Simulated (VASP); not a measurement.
# TlIn (Amm2) in VASP: single point with PBEsol

Aim: the single point of TlIn with PBEsol.

Everything below comes from runs of VASP 6.6.1. Logs are shortened: lines on timing, memory, paths and dates and some standing lists are left out, and cuts for length are marked.

## (1) The cell of the first run

Symmetry: Amm2, No. 38, orthorhombic system. Conventional cell: a = 5.264 Å, b = 10.370 Å, c = 6.001 Å, α = 90.00°, β = 90.00°, γ = 90.00°. In (site symmetry mm2) has 4 In at 3.27 Å and 8 Tl at 3.32 to 3.52 Å within 4.3 Å. Within 4.3 Å of In (site symmetry m) lie 5 In at 3.27 to 3.49 Å and 7 Tl at 3.30 to 3.49 Å. Tl (site symmetry m) has 7 In at 3.30 to 3.52 Å and 5 Tl at 3.32 to 3.50 Å within 4.3 Å. Within 4.4 Å of Tl (site symmetry mm2) lie 8 In at 3.32 to 3.49 Å and 4 Tl at 3.32 Å.

## (2) Single point, PBEsol

INCAR

```
SYSTEM = TlIn
ALGO = Normal
EDIFF = 1E-7
ENCUT = 520
GGA = PS
ISIF = 2
ISMEAR = 0
LASPH = .TRUE.
LCHARG = .FALSE.
LREAL = .FALSE.
LWAVE = .FALSE.
NBANDS = 48
NELM = 100
PREC = Accurate
SIGMA = 0.1
```

KPOINTS

```
k-points
0
G
  8 6 6
  0 0 0
```

POSCAR

```
TlIn
1.0
    0.0000000000      0.0000000000     -5.2642918792
   -5.1973824474     -3.0007101551      0.0000000000
    0.0062393508      5.9906134375      0.0000000000
In Tl
3 3
Direct
    0.7500000000      0.6601919899      0.6666666667
    0.2500000000      0.3395588696      0.3388419411
    0.2500000000      0.6673835951      0.9944913922
    0.7500000000      0.9992979277      0.3289730821
    0.7500000000      0.3369915123      0.0043602513
    0.2500000000      0.9965761053      0.6666666667
```

Potentials or basis: VASP PAW PBE potentials, release 64 (In_d, Tl_d).

Command:

```bash
$ cat potpaw_PBE.64/In_d/POTCAR potpaw_PBE.64/Tl_d/POTCAR > POTCAR
$ mpirun -np 1 vasp_std > vasp.out
```

OUTCAR:

```text
SYSTEM = TlIn
   EDIFF = 1E-7
   ENCUT = 520
   GGA = PS
   ISIF = 2
   ISMEAR = 0
   LASPH = .TRUE.
   LREAL = .FALSE.
   NELM = 100
   PREC = Accurate

 ion  position               nearest neighbor table
   1  0.750  0.660  0.667-   3 3.27   3 3.27   2 3.27   2 3.27   6 3.32   6 3.32   5 3.43   4 3.43
                             5 3.43   4 3.43   4 3.52   5 3.52
   2  0.250  0.340  0.339-   1 3.27   1 3.27   5 3.30   5 3.30   4 3.31   4 3.31   3 3.40   6 3.41
                             6 3.48   6 3.49   3 3.49   3 3.49
   3  0.250  0.667  0.994-   1 3.27   1 3.27   4 3.30   4 3.30   5 3.31   5 3.31   2 3.40   6 3.41
                             6 3.48   6 3.49   2 3.49   2 3.49
   4  0.750  0.999  0.329-   3 3.30   3 3.30   2 3.31   2 3.31   6 3.32   6 3.32   1 3.43   1 3.43
                             5 3.44   5 3.44   5 3.50   1 3.52
   5  0.750  0.337  0.004-   2 3.30   2 3.30   3 3.31   3 3.31   6 3.32   6 3.32   1 3.43   1 3.43
                             4 3.44   4 3.44   4 3.50   1 3.52
   6  0.250  0.997  0.667-   1 3.32   1 3.32   4 3.32   4 3.32   5 3.32   5 3.32   3 3.41   2 3.41
                             3 3.48   2 3.48   2 3.49   3 3.49

  LATTYP: Found a base centered orthorhombic cell.
 ALAT       =     6.0014203102
 B/A-ratio  =     1.7278922248
 C/A-ratio  =     0.8771743366

  Lattice vectors:

 A1 = (  -0.0062393508,  -5.9906134375,   0.0000000000)
 A2 = (  -5.1911430966,   2.9899032824,   0.0000000000)
 A3 = (   0.0000000000,   0.0000000000,  -5.2642918792)

Analysis of symmetry for initial positions (statically):
=====================================================================
 Subroutine PRICEL returns:
 Original cell was already a primitive cell.

 Routine SETGRP: Setting up the symmetry group for a
 base centered orthorhombic supercell.

 Subroutine GETGRP returns: Found  4 space group operations
 (whereof  1 operations were pure point group operations)
 out of a pool of  8 trial point group operations.

The static configuration has the point symmetry C_1 .
 The point group associated with its full space group is C_2v.

Analysis of symmetry for dynamics (positions and initial velocities):
=====================================================================
 Subroutine PRICEL returns:
 Original cell was already a primitive cell.

 Routine SETGRP: Setting up the symmetry group for a
 base centered orthorhombic supercell.

 Subroutine GETGRP returns: Found  4 space group operations
 (whereof  1 operations were pure point group operations)
 out of a pool of  8 trial point group operations.

The dynamic configuration has the point symmetry C_1 .
 The point group associated with its full space group is C_2v.

 Subroutine INISYM returns: Found  4 space group operations
[... 113 lines left out ...]
   POTIM  = 0.5000    time-step for ionic-motion
   TEBEG  =    0.0;   TEEND  =   0.0 temperature during run
   PSTRESS=    0.0 pullay stress
   NELECT =      78.0000    total number of electrons
   NUPDOWN=      -1.0000    fix difference up-down
   EMIN   =  10.00;   EMAX   =-10.00  energy-range for DOS
   EFERMI =   0.00;   METHOD = LEGACY
   ISMEAR =     0;   SIGMA  =   0.10  broadening in eV -4-tet -1-fermi 0-gaus
   EFERMI_NEDOS =   21; number of points for ismear=-14 and -15
   IALGO  =     38    algorithm
   IMIX   =      4    mixing-type and parameters
     AMIX     =   0.40;   BMIX     =  1.00
     AMIX_MAG =   1.60;   BMIX_MAG =  1.00
  volume/ion in A,a.u.               =      27.30       184.24
  Fermi-wavevector in a.u.,A,eV,Ry     =   1.278384  2.415796 22.235548  1.634267
  Thomas-Fermi vector in A             =   2.410930
   LORBIT       =      0    0 simple, 1 ext, 2 COOP (PROOUT), +10 PAW based schemes
   GGA     = PS    functional components
   LHFCALC =     F    Hartree Fock is set to
   AEXX    =    0.0000 exact exchange contribution
   IVDW    =     0    specifies the selected vdW correction
   LEPSILON=     F    determine dielectric tensor
   LRPA    =     F    only Hartree local field effects (RPA)
 non-spin polarized calculation
 Gauss-broadening in eV      SIGMA  =   0.10
  energy-cutoff  :      520.00
  volume of cell :      163.81
 maximum number of plane-waves:      4436
 NGX is ok and might be reduce to    40
   NGX = 19   NGY = 23   NGZ = 23

 number of electron      78.0000016 magnetization

 Free energy of the ion-electron system (eV)
  ---------------------------------------------------
  ext. energy  EPLUGINS =         0.00000000
  ---------------------------------------------------
  free energy    TOTEN  =       -16.77253710 eV

  energy without entropy =      -16.76576553  energy(sigma->0) =      -16.76915132

 E-fermi :   6.8471     XC(G=0): -10.3982

 val. band max:        6.8287731576   @ k =   0.2500   0.0000   0.1667
 cond. band min:       6.8564450094   @ k =   0.0000   0.0000   0.3333
 fundamental gap:      0.0276718518
 Fermi energy:         6.8470985757

 k-point     1 :       0.0000    0.0000    0.0000
  band No.  band energies     occupation
      1      -7.6817      2.00000
      2      -7.6542      2.00000
      3      -7.6407      2.00000
      4      -7.6035      2.00000
      5      -7.5904      2.00000
      6      -7.5542      2.00000
[... 1213 lines left out ...]
     47      13.3152      0.00000
     48      13.4256      0.00000

 [... further k-points ...]

------------------------ aborting loop because EDIFF is reached ----------------------------------------

  FORCE on cell =-STRESS in cart. coord.  units (eV):
  Direction    XX          YY          ZZ          XY          YZ          ZX
  --------------------------------------------------------------------------------------
  -------------------------------------------------------------------------------------
  Total       -0.0289473     -0.0295436      0.0978592      0.0005164      0.0000000      0.0000000
  in kB       -0.2831291     -0.2889613      0.9571449      0.0050508      0.0000000      0.0000000
  external PRESSURE =       0.1283515 kB  Pullay stress =       0.0000000 kB

 VOLUME and BASIS-vectors are now :
 -----------------------------------------------------------------------------
  energy-cutoff  :      520.00
  volume of cell :      163.81
      direct lattice vectors                 reciprocal lattice vectors
     0.000000000  0.000000000 -5.264291879     0.000000000  0.000000000 -0.189959072
    -5.197382447 -3.000710155  0.000000000    -0.192520311  0.000200514  0.000000000
     0.006239351  5.990613438  0.000000000    -0.096433806  0.167028251  0.000000000

 POSITION                                       TOTAL-FORCE (eV/Angst)
 -----------------------------------------------------------------------------------
     -3.42711      2.01270     -3.94822        -0.003967     -0.002290      0.000000
     -1.76270      1.01095     -1.31607         0.002897     -0.002184      0.000000
     -3.46244      3.95499     -1.31607        -0.000443      0.003601      0.000000
     -5.19168     -1.02785     -3.94822         0.001863      0.005457      0.000000
     -1.75145     -0.98509     -3.94822         0.005657     -0.001115      0.000000
     -5.17543      1.00331     -1.31607        -0.006008     -0.003469      0.000000
 -----------------------------------------------------------------------------------
    total drift:                               -0.000349     -0.000202      0.000000

  FREE ENERGIE OF THE ION-ELECTRON SYSTEM (eV)
  ---------------------------------------------------
  free  energy   TOTEN  =       -16.7725371018 eV

  energy  without entropy=      -16.7657655320  energy(sigma->0) =      -16.76915132
```

stdout:

```text
POSCAR found type information on POSCAR InTl
 POSCAR found :  2 types and       6 ions
 scaLAPACK will be used
 -----------------------------------------------------------------------------
|                                                                             |
|                                                                             |
|     You enforced a specific xc type in the INCAR file but a different       |
|     I HOPE YOU KNOW WHAT YOU ARE DOING!                                     |
|                                                                             |
 -----------------------------------------------------------------------------

 LDA part: xc-table for (Slater+PW92), standard interpolation
 POSCAR, INCAR and KPOINTS ok, starting setup
 FFT: planning ... GRIDC
 FFT: planning ... GRID_SOFT
 FFT: planning ... GRID
 WAVECAR not read
 entering main loop
```

Wall time 3 min (1 thread of Intel Xeon 6975P-C (Granite Rapids), shared host); peak memory 0.55 GiB.

Results:

```
Free energy            : -16.7725 eV
Pressure               : 0.0 GPa
Largest force          : 0.007 eV/Å
Band gap on the k mesh : zero (band 39 reaches 8.74 eV, above the bottom of band 40 at 5.71 eV)
```

Forces in eV/Å, atoms in the order of the input:
```
In  -0.004 -0.002  0.000
In   0.003 -0.002  0.000
In   0.000  0.004  0.000
Tl   0.002  0.005  0.000
Tl   0.006 -0.001  0.000
Tl  -0.006 -0.003  0.000
```

Caveat: the PAW data sets were made with another functional, which shifts forces and pressure a little; spin-orbit coupling is left out, which moves the levels of the heavy elements.
